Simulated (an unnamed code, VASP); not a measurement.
**BaS in two plane-wave programs**

One calculation is typed for both programs; each brings its own data sets and cutoff. How far apart do they land? The cell is taken from a series of runs on this material, whose earlier steps may have relaxed or scaled it; both programs get it as it stands.

Program: the unnamed code. Level of theory: plane waves, with VASP 6.6.1 beside it; single point at PBEsol with D3(BJ). Results are calculated unless marked as measured.

## 1. The structure

The structure is cubic, space group Fm-3m (No. 225). Conventional cell: a = 6.289 Å, b = 6.289 Å, c = 6.289 Å, α = 90.00°, β = 90.00°, γ = 90.00°. Nearest to Ba lie 6 S at 3.14 Å. S has 6 Ba at 3.14 Å nearest. Farther neighbours and most contacts between anions are not listed.

## 2. The unnamed code: single point, PBEsol with D3(BJ)

The unnamed code runs on its default PAW (the set named soft_2) files.

A single point gives forces, pressure and levels at one fixed geometry, so differences don't come from the geometry; what else differs is listed under the comparison.

File input.yaml:

```yaml
crystal:
  lattice:
    - [0.0, 3.14453158, 3.14453158]
    - [3.14453158, 0.0, 3.14453158]
    - [3.14453158, 3.14453158, 0.0]
  atoms:
    - { symbol: Ba, position: [0.0, 0.0, 0.0] }
    - { symbol: S, position: [0.5, 0.5, 0.5] }
hamiltonian:
  xc: pbesol
  pseudopotentials: { kind: paw }
  dispersion: d3bj
kpoints:
  mp_grid: { grid: [6, 6, 6] }
scf:
  occupations: { method: gaussian, width: 0.03 }
  n_extra_bands: 4
output:
  forces: true
  stress: true
  eigenvalues: true
```

Command:

```bash
> dft run input.yaml --threads 4 --pin off --max-ram 9216MiB --backend cpu --events-out ev --progress --plain --runs-dir out
```

Numbers of over 12 decimals in the logs are rounded to 6 here.

The program printed:

```text
scf.n_extra_bands = 4 over 8 filled bands (N_el = 16.0): the run solves 12 bands
Engine: dft, x86_64-unknown-linux-gnu
Pseudopotentials: kind: paw
Pseudopotential: Ba, paw, valence charge 10, recommended cutoff 420 eV (normal), Ba.paw
Pseudopotential: S, paw, valence charge 6, recommended cutoff 420 eV (normal), S.paw
Functional definition: PBEsol
  exchange = pbesol_x
  correlation = pbesol_c
Crystal: 2 atoms, lattice volume = 62.187 Å³
Basis set: ecut = 420 eV, 1243 PW (Γ), exchange–correlation on 60×60×60 points (8 copies of the dense FFT grid, shifted against one another)
Bands: 12, of which v1, the nominal top of the filled ones, is band 8 counted from 1 (7 counted from 0)
Symmetry: 48 space group operations
Space group: Fm-3m (ITA 225), of the structure as read, at distance tolerance 4.0e-5 Å
k-points: 16 of 216
Non-local potential: Ba, projectors of the file, l = 0: 3, l = 1: 2, l = 2: 2, l = 3: 2
Non-local potential: S, projectors of the file, l = 0: 2, l = 1: 2, l = 2: 2
PAW form: soft (Blöchl's): semilocal exchange-correlation on the pseudo side does not see the compensation charge
PAW frozen core: Ba, regenerated for the run's functional, and the local potential with it (the file was generated under x = pbe(κ = 0.804, μ = 0.219515), c = pbe(β = 0.066725))
PAW frozen core: S, regenerated for the run's functional, and the local potential with it (the file was generated under x = pbe(κ = 0.804, μ = 0.219515), c = pbe(β = 0.066725))
PAW one-centre angular grid: Ba, 194 points (default); XC on 64 Gauss nodes
PAW one-centre angular grid: S, 110 points (default); XC on 64 Gauss nodes
Initial density: superposition of atomic densities (neutral atoms: chi_scale 0, normalization atom), corrected by the library's trained network
Initial wavefunctions: pseudopotential atomic-orbital guess
Functional: x = pbesol(κ = 0.804, μ = 0.123457), c = pbesol(β = 0.046)
SCF iter   1: F=—  HF=-6752.433775 eV  |F-HF|=—  |Δ(HF+E_count)|=         —  Δρ=4.58e-3  dr2=2.82e-2  ethr=1.77e-3  ⟨swp⟩=9.3  Hψ=1559  notcnv=0
preconditioner: auto → none  [insulator: Δε(μ)=1.871 eV  Ē_g=11.902 eV  σ=0.030 eV  W_gap=1.00  n_scr=14 (ndim 8)  ℏωp=17.6 eV  f_vac=0.000  D(μ)=0.00/eV (n_scr^D=0)  ε∞_Penn≈3.2]
SCF iter   2: F=—  HF=-6752.425986 eV  |F-HF|=—  |Δ(HF+E_count)|=   7.79e-3  Δρ=1.76e-3  dr2=2.65e-3  ethr=1.77e-4  ⟨swp⟩=3.1  Hψ=496  notcnv=0
SCF iter   3: F=—  HF=-6752.425191 eV  |F-HF|=—  |Δ(HF+E_count)|=   7.94e-4  Δρ=5.78e-4  dr2=1.77e-4  ethr=1.65e-5  ⟨swp⟩=2.0  Hψ=296  notcnv=0
SCF iter   4: F=—  HF=-6752.425206 eV  |F-HF|=—  |Δ(HF+E_count)|=   1.43e-5  Δρ=7.38e-5  dr2=2.46e-6  ethr=1.10e-6  ⟨swp⟩=2.0  Hψ=299  notcnv=0
SCF iter   5: F=—  HF=-6752.425192 eV  |F-HF|=—  |Δ(HF+E_count)|=   1.39e-5  Δρ=2.51e-5  dr2=7.11e-7  ethr=1.54e-8  ⟨swp⟩=2.4  Hψ=305  notcnv=0
SCF iter   6: F=-6752.425192 eV  HF=-6752.425192 eV  |F-HF|=2.50e-8  |Δ(HF+E_count)|=   2.16e-7  Δρ=5.55e-6  dr2=3.70e-8  ethr=6.25e-10  ⟨swp⟩=3.5  Hψ=795  notcnv=0
SCF 1 converged in 6 iterations: F = -6752.425192 eV  dr2 = 3.70e-8
  greatest PAW one-centre occupation: 0.955 electrons in one spin orbital (limit 2), on the Ba atom at site 0 (counted from 0), in its partial waves of l = 0
SCF converged after 6 iterations
Free energy (F): -6752.425192 eV
Harris-Foulkes:  -6752.425192 eV  (|F-HF|=2.50e-8)
Internal energy: -6752.425192 eV  (E = F + TS)
E sigma→0 (E₀):  -6752.425192 eV
Fermi energy:    7.127065 eV
--- Per-component energies (eV) ---
  E_band       = -44.506429
  E_kinetic    = 277.170395
  E_local      = -384.987290  (includes V_loc(G=0)·N_el)
  E_nonlocal   = 86.846791
  E_hartree    = 121.675238
  E_xc         = -264.477022
  E_vxc        = -224.905615  (∫ρ·V_xc dr)
  E_paw        = -5724.689955  (= ΣΔE_a)
  E_vpaw       = -41.984128  (= ΣTr[D̂ρ^β])
  E_aug_tail   = 0.000000  (compensation charges beyond the density's cutoff)
  E_ewald      = -863.545541
  E_disp       = -0.631190  (pairwise vdW)
  E_core_change = 0.213382  (= ΣΔE_core)
  E_smearing   = -0.000000  (= −TS)
  E_closure    = 0.000000  (closes the sum)
  Σ components = -6752.425192   (vs F -6752.425192, Δ=0.00e0)
--- Forces (eV/Å), atoms counted from 1 ---
  atom   1  Ba    -0.00000000    -0.00000000    -0.00000000
  atom   2  S      0.00000000    -0.00000000    -0.00000000
  max |Σ_I F_I| component: 4.60e-30 eV/Å
--- Stress (GPa, compression-positive) ---
       -0.732616      -0.000000       0.000000
        0.000000      -0.732616       0.000000
        0.000000      -0.000000      -0.732616
  P = ⅓ Tr σ = -0.7326 GPa (-7.326 kbar)
--- Band table (eV; the first three rows and the last of 16) ---
  k-point 0: bands = [... 4 lower, -4.2191, 6.1266, 6.1266, 6.1266, 9.8635, 10.0146, 10.0146, 10.0146]
  k-point 1: bands = [... 4 lower, -3.5763, 5.4525, 5.7744, 5.7744, 10.0088, 10.4250, 10.4250, 10.8718]
  k-point 2: bands = [... 4 lower, -2.9516, 4.5041, 5.2330, 5.2330, 10.5282, 11.5405, 11.5405, 12.3723]
  k-point 15: bands = [... 4 lower, -3.5582, 5.2173, 5.7068, 5.8116, 9.2514, 11.6419, 12.5531, 13.3297]
```

Elapsed: 0.9 s, on 4 threads of Intel Xeon Platinum 8259CL at 2.50GHz (Skylake/Cascade Lake), shared host; peak memory 0.38 GiB.

Reading the cycles: dr2 is the Hartree energy of the density residual (eV), the measure of convergence; HF is the Harris–Foulkes estimate of the energy, which meets the free energy F at convergence.

The run ends at a pressure of -0.73 GPa.

## 3. VASP: single point, PBEsol with D3(BJ)

The same cell, functional, mesh and smearing now go to VASP, with its own data sets and cutoff.

Lines of VASP's logs that name or quote its potential files are left out.

File INCAR:

```
SYSTEM = BaS
PREC = Accurate
ENCUT = 520
EDIFF = 1E-06
NELM = 100
ISMEAR = 0
SIGMA = 0.03
LREAL = .FALSE.
ALGO = Normal
GGA = PS
IVDW = 12
NBANDS = 14
LORBIT = 11
LWAVE = .FALSE.
LCHARG = .FALSE.
KPAR = 2
ISIF = 2
```

File POSCAR:

```
BaS
1.0
    0.0000000000      3.1445315800      3.1445315800
    3.1445315800      0.0000000000      3.1445315800
    3.1445315800      3.1445315800      0.0000000000
Ba S
1 1
Direct
    0.0000000000      0.0000000000      0.0000000000
    0.5000000000      0.5000000000      0.5000000000
```

File KPOINTS:

```
Automatic mesh
0
Gamma
6 6 6
0 0 0
```

PAW data sets: Ba_sv_GW and S_GW (PBE family, release 64).

Command:

```bash
> mpirun -np 2 vasp_std
```

The program printed:

```text
[banner, memory and clock lines left out]
running    2 mpi-ranks, on    1 nodes
 distrk:  each k-point on    1 cores,    2 groups
 distr:  one band on    1 cores,    1 groups

 POSCAR found type information on POSCAR BaS
 POSCAR found :  2 types and       2 ions
|                                                                             |
|               ----> ADVICE to this user running VASP <----                  |
|                                                                             |
|     You enforced a specific xc type in the INCAR file but a different       |
|     [... a line on the potential file left out ...]
|     I HOPE YOU KNOW WHAT YOU ARE DOING!                                     |
|                                                                             |

 LDA part: xc-table for (Slater+PW92), standard interpolation
 POSCAR, INCAR and KPOINTS ok, starting setup
 FFT: planning ... GRIDC
 FFT: planning ... GRID_SOFT
 FFT: planning ... GRID
 WAVECAR not read
 entering main loop
       N       E                     dE             d eps       ncg     rms          rms(c)
DAV:   1     0.145281052017E+03    0.14528E+03   -0.60123E+03   448   0.104E+03
DAV:   2     0.678031117589E+01   -0.13850E+03   -0.12785E+03   582   0.304E+02
DAV:   3    -0.124949883648E+02   -0.19275E+02   -0.17778E+02   816   0.113E+02
DAV:   4    -0.129582251077E+02   -0.46324E+00   -0.46165E+00   724   0.195E+01
DAV:   5    -0.129677417029E+02   -0.95166E-02   -0.95113E-02   692   0.232E+00    0.416E+00
DAV:   6    -0.121776311701E+02    0.79011E+00   -0.13193E+00   632   0.707E+00    0.179E+00
DAV:   7    -0.121585012645E+02    0.19130E-01   -0.45549E-01   762   0.475E+00    0.171E+00
DAV:   8    -0.121568986812E+02    0.16026E-02   -0.31778E-02   612   0.114E+00    0.800E-01
DAV:   9    -0.121573811571E+02   -0.48248E-03   -0.62378E-03   666   0.799E-01    0.911E-02
DAV:  10    -0.121574364400E+02   -0.55283E-04   -0.53644E-04   646   0.147E-01    0.331E-02
DAV:  11    -0.121575056193E+02   -0.69179E-04   -0.90089E-05   640   0.101E-01    0.891E-03
DAV:  12    -0.121575037198E+02    0.18995E-05   -0.10327E-05   644   0.276E-02    0.356E-03
DAV:  13    -0.121575036903E+02    0.29555E-07   -0.29909E-06   606   0.129E-02
   1 F= -.12788464E+02 E0= -.12788464E+02  d E =-.480243E-28
```

Hardware: 2 MPI ranks of AMD EPYC 7R43 (Zen 3), shared host.

From OUTCAR (step 3):

```text
ion  position               nearest neighbor table
   1  0.000  0.000  0.000-
   2  0.500  0.500  0.500-

  LATTYP: Found a face centered cubic cell.
 ALAT       =     6.2890631600

 Subroutine GETGRP returns: Found 48 space group operations
 (whereof 48 operations were pure point group operations)

The static configuration has the point symmetry O_h .

 Found     16 irreducible k-points:

   k-points           NKPTS =     16   k-points in BZ     NKDIM =     16   number of bands    NBANDS=     14

   dimension x,y,z NGX =    36 NGY =   36 NGZ =   36
   dimension x,y,z NGXF=    72 NGYF=   72 NGZF=   72

   ENCUT  =  520.0 eV  38.22 Ry    6.18 a.u.   8.27  8.27  8.27*2*pi/ulx,y,z

   NELECT =      16.0000    total number of electrons

 k-points in reciprocal lattice and weights: Automatic mesh
   0.00000000  0.00000000  0.00000000       0.005
   0.16666667  0.00000000  0.00000000       0.037
   0.33333333  0.00000000  0.00000000       0.037
   0.50000000  0.00000000  0.00000000       0.019
   0.16666667  0.16666667  0.00000000       0.028
   0.33333333  0.16666667  0.00000000       0.111
   0.50000000  0.16666667  0.00000000       0.111
  -0.33333333  0.16666667  0.00000000       0.111
  -0.16666667  0.16666667  0.00000000       0.056
[...]
-0.33333333  0.33333333  0.16666667       0.111
  -0.33333333  0.50000000  0.16666667       0.056

 average (electrostatic) potential at core
       1 -81.0467       2 -89.1170

 E-fermi :   3.4508

 k-point     1 :       0.0000    0.0000    0.0000
  band No.  band energies     occupation
    ...
      4      -7.5704      2.00000
      5      -7.1218      2.00000
      6       3.2246      2.00000
      7       3.2246      2.00000
      8       3.2246      2.00000
      9       6.9631      0.00000
     10       7.1121      0.00000
     11       7.1121      0.00000
     12       7.1121      0.00000
     13       8.1118      0.00000
    ...

 k-point     2 :       0.1667    0.0000    0.0000
  band No.  band energies     occupation
    ...
      4      -7.5818      2.00000
      5      -6.4785      2.00000
      6       2.5502      2.00000
      7       2.8721      2.00000
      8       2.8721      2.00000
      9       7.1068      0.00000
     10       7.5230      0.00000
     11       7.5230      0.00000
     12       7.9714      0.00000
     13       8.9015      0.00000
    ...

 k-point     3 :       0.3333    0.0000    0.0000
  band No.  band energies     occupation
    ...
      4      -7.6040      2.00000
      5      -5.8536      2.00000
      6       1.6013      2.00000
      7       2.3304      2.00000
      8       2.3304      2.00000
      9       7.6269      0.00000
     10       8.6399      0.00000
     11       8.6399      0.00000
     12       9.4713      0.00000
     13      10.6679      0.00000
    ...

 Edisp (eV)   -0.63096

  Total      -0.28812    -0.28812    -0.28812    -0.00000     0.00000    -0.00000
  in kB      -7.42316    -7.42316    -7.42316    -0.00000     0.00000    -0.00000
  external pressure =       -7.42 kB  Pullay stress =        0.00 kB

  energy-cutoff  :      520.00
  volume of cell :       62.19
      direct lattice vectors                 reciprocal lattice vectors
     0.000000000  3.144531580  3.144531580    -0.159006194  0.159006194  0.159006194
     3.144531580  0.000000000  3.144531580     0.159006194 -0.159006194  0.159006194
     3.144531580  3.144531580  0.000000000     0.159006194  0.159006194 -0.159006194

 POSITION                                       TOTAL-FORCE (eV/Angst)
 -----------------------------------------------------------------------------------
      0.00000      0.00000      0.00000         0.000000     -0.000000      0.000000
      3.14453      3.14453      3.14453        -0.000000      0.000000     -0.000000
 -----------------------------------------------------------------------------------
    total drift:                                0.000000      0.000000      0.000000

  FREE ENERGIE OF THE ION-ELECTRON SYSTEM (eV)
  ---------------------------------------------------
  free  energy   TOTEN  =       -12.7884637584 eV

  energy  without entropy=      -12.7884637584  energy(sigma->0) =      -12.78846376

 total charge
# of ion       s       p       d       f       tot
--------------------------------------------------
    1        1.825   4.532   0.122   0.015   6.494
    2        1.306   2.387   0.004   0.000   3.698
--------------------------------------------------
tot          3.131   6.919   0.126   0.015  10.191

[... 3 further parts left out ...]
```

The gap is read on the k-mesh alone, so it is an upper bound where the band edges lie off the mesh.

## 4. Side by side

Known differences besides the PAW data sets themselves: the cutoff is 420 eV in the unnamed code and 520 eV in VASP; the unnamed code makes its cores anew for this functional, VASP keeps those of its PBE data sets; VASP leaves aspherical gradient terms in its spheres out (LASPH is not set), the unnamed code keeps them. Total energies have different zeros and are not compared.

Both answers:

```
              quantity  unnamed  VASP  difference
        pressure (GPa)   -0.73  -0.74       +0.01
gap on the k mesh (eV)   2.001  2.000      +0.001
```

## 5. What moves the difference

How far does this hang on the set-up? Further runs change one program's set-up at a time, as the table lists.

```
                                                         run  difference in gap on the k mesh (eV)
                                                    as above                                0.0011
VASP with the data sets Ba_sv and S_h and a cutoff of 650 eV                                  0.11
```

## 6. Results

| Quantity | Value |
| --- | --- |
| difference in gap on the k mesh (single point, PBEsol with D3(BJ)) | 0.0011 eV |

**Reading.** The difference in gap on the k mesh is 0.0011 eV (single point, PBEsol with D3(BJ)), within the 0.08 eV picked in this series as the mark of a large difference. For single point, PBEsol with D3(BJ): no further run halves the difference in gap on the k mesh (one raises it to 0.11 eV). How closely two codes agree says nothing of how well the functional describes the real material.

[Lines on the potential files, build, host, timing and source positions are cut from VASP's logs without a mark.]

[Logs are printed without paths, hosts, clocks, repeated set-up lines and the standing remarks that a program may print on its own settings, such as how far it seeks lower states.]

[Hosts, paths, dates, database ids (printed as entryN), source tags and the programs' standing remarks are cut or masked in the printed files.]
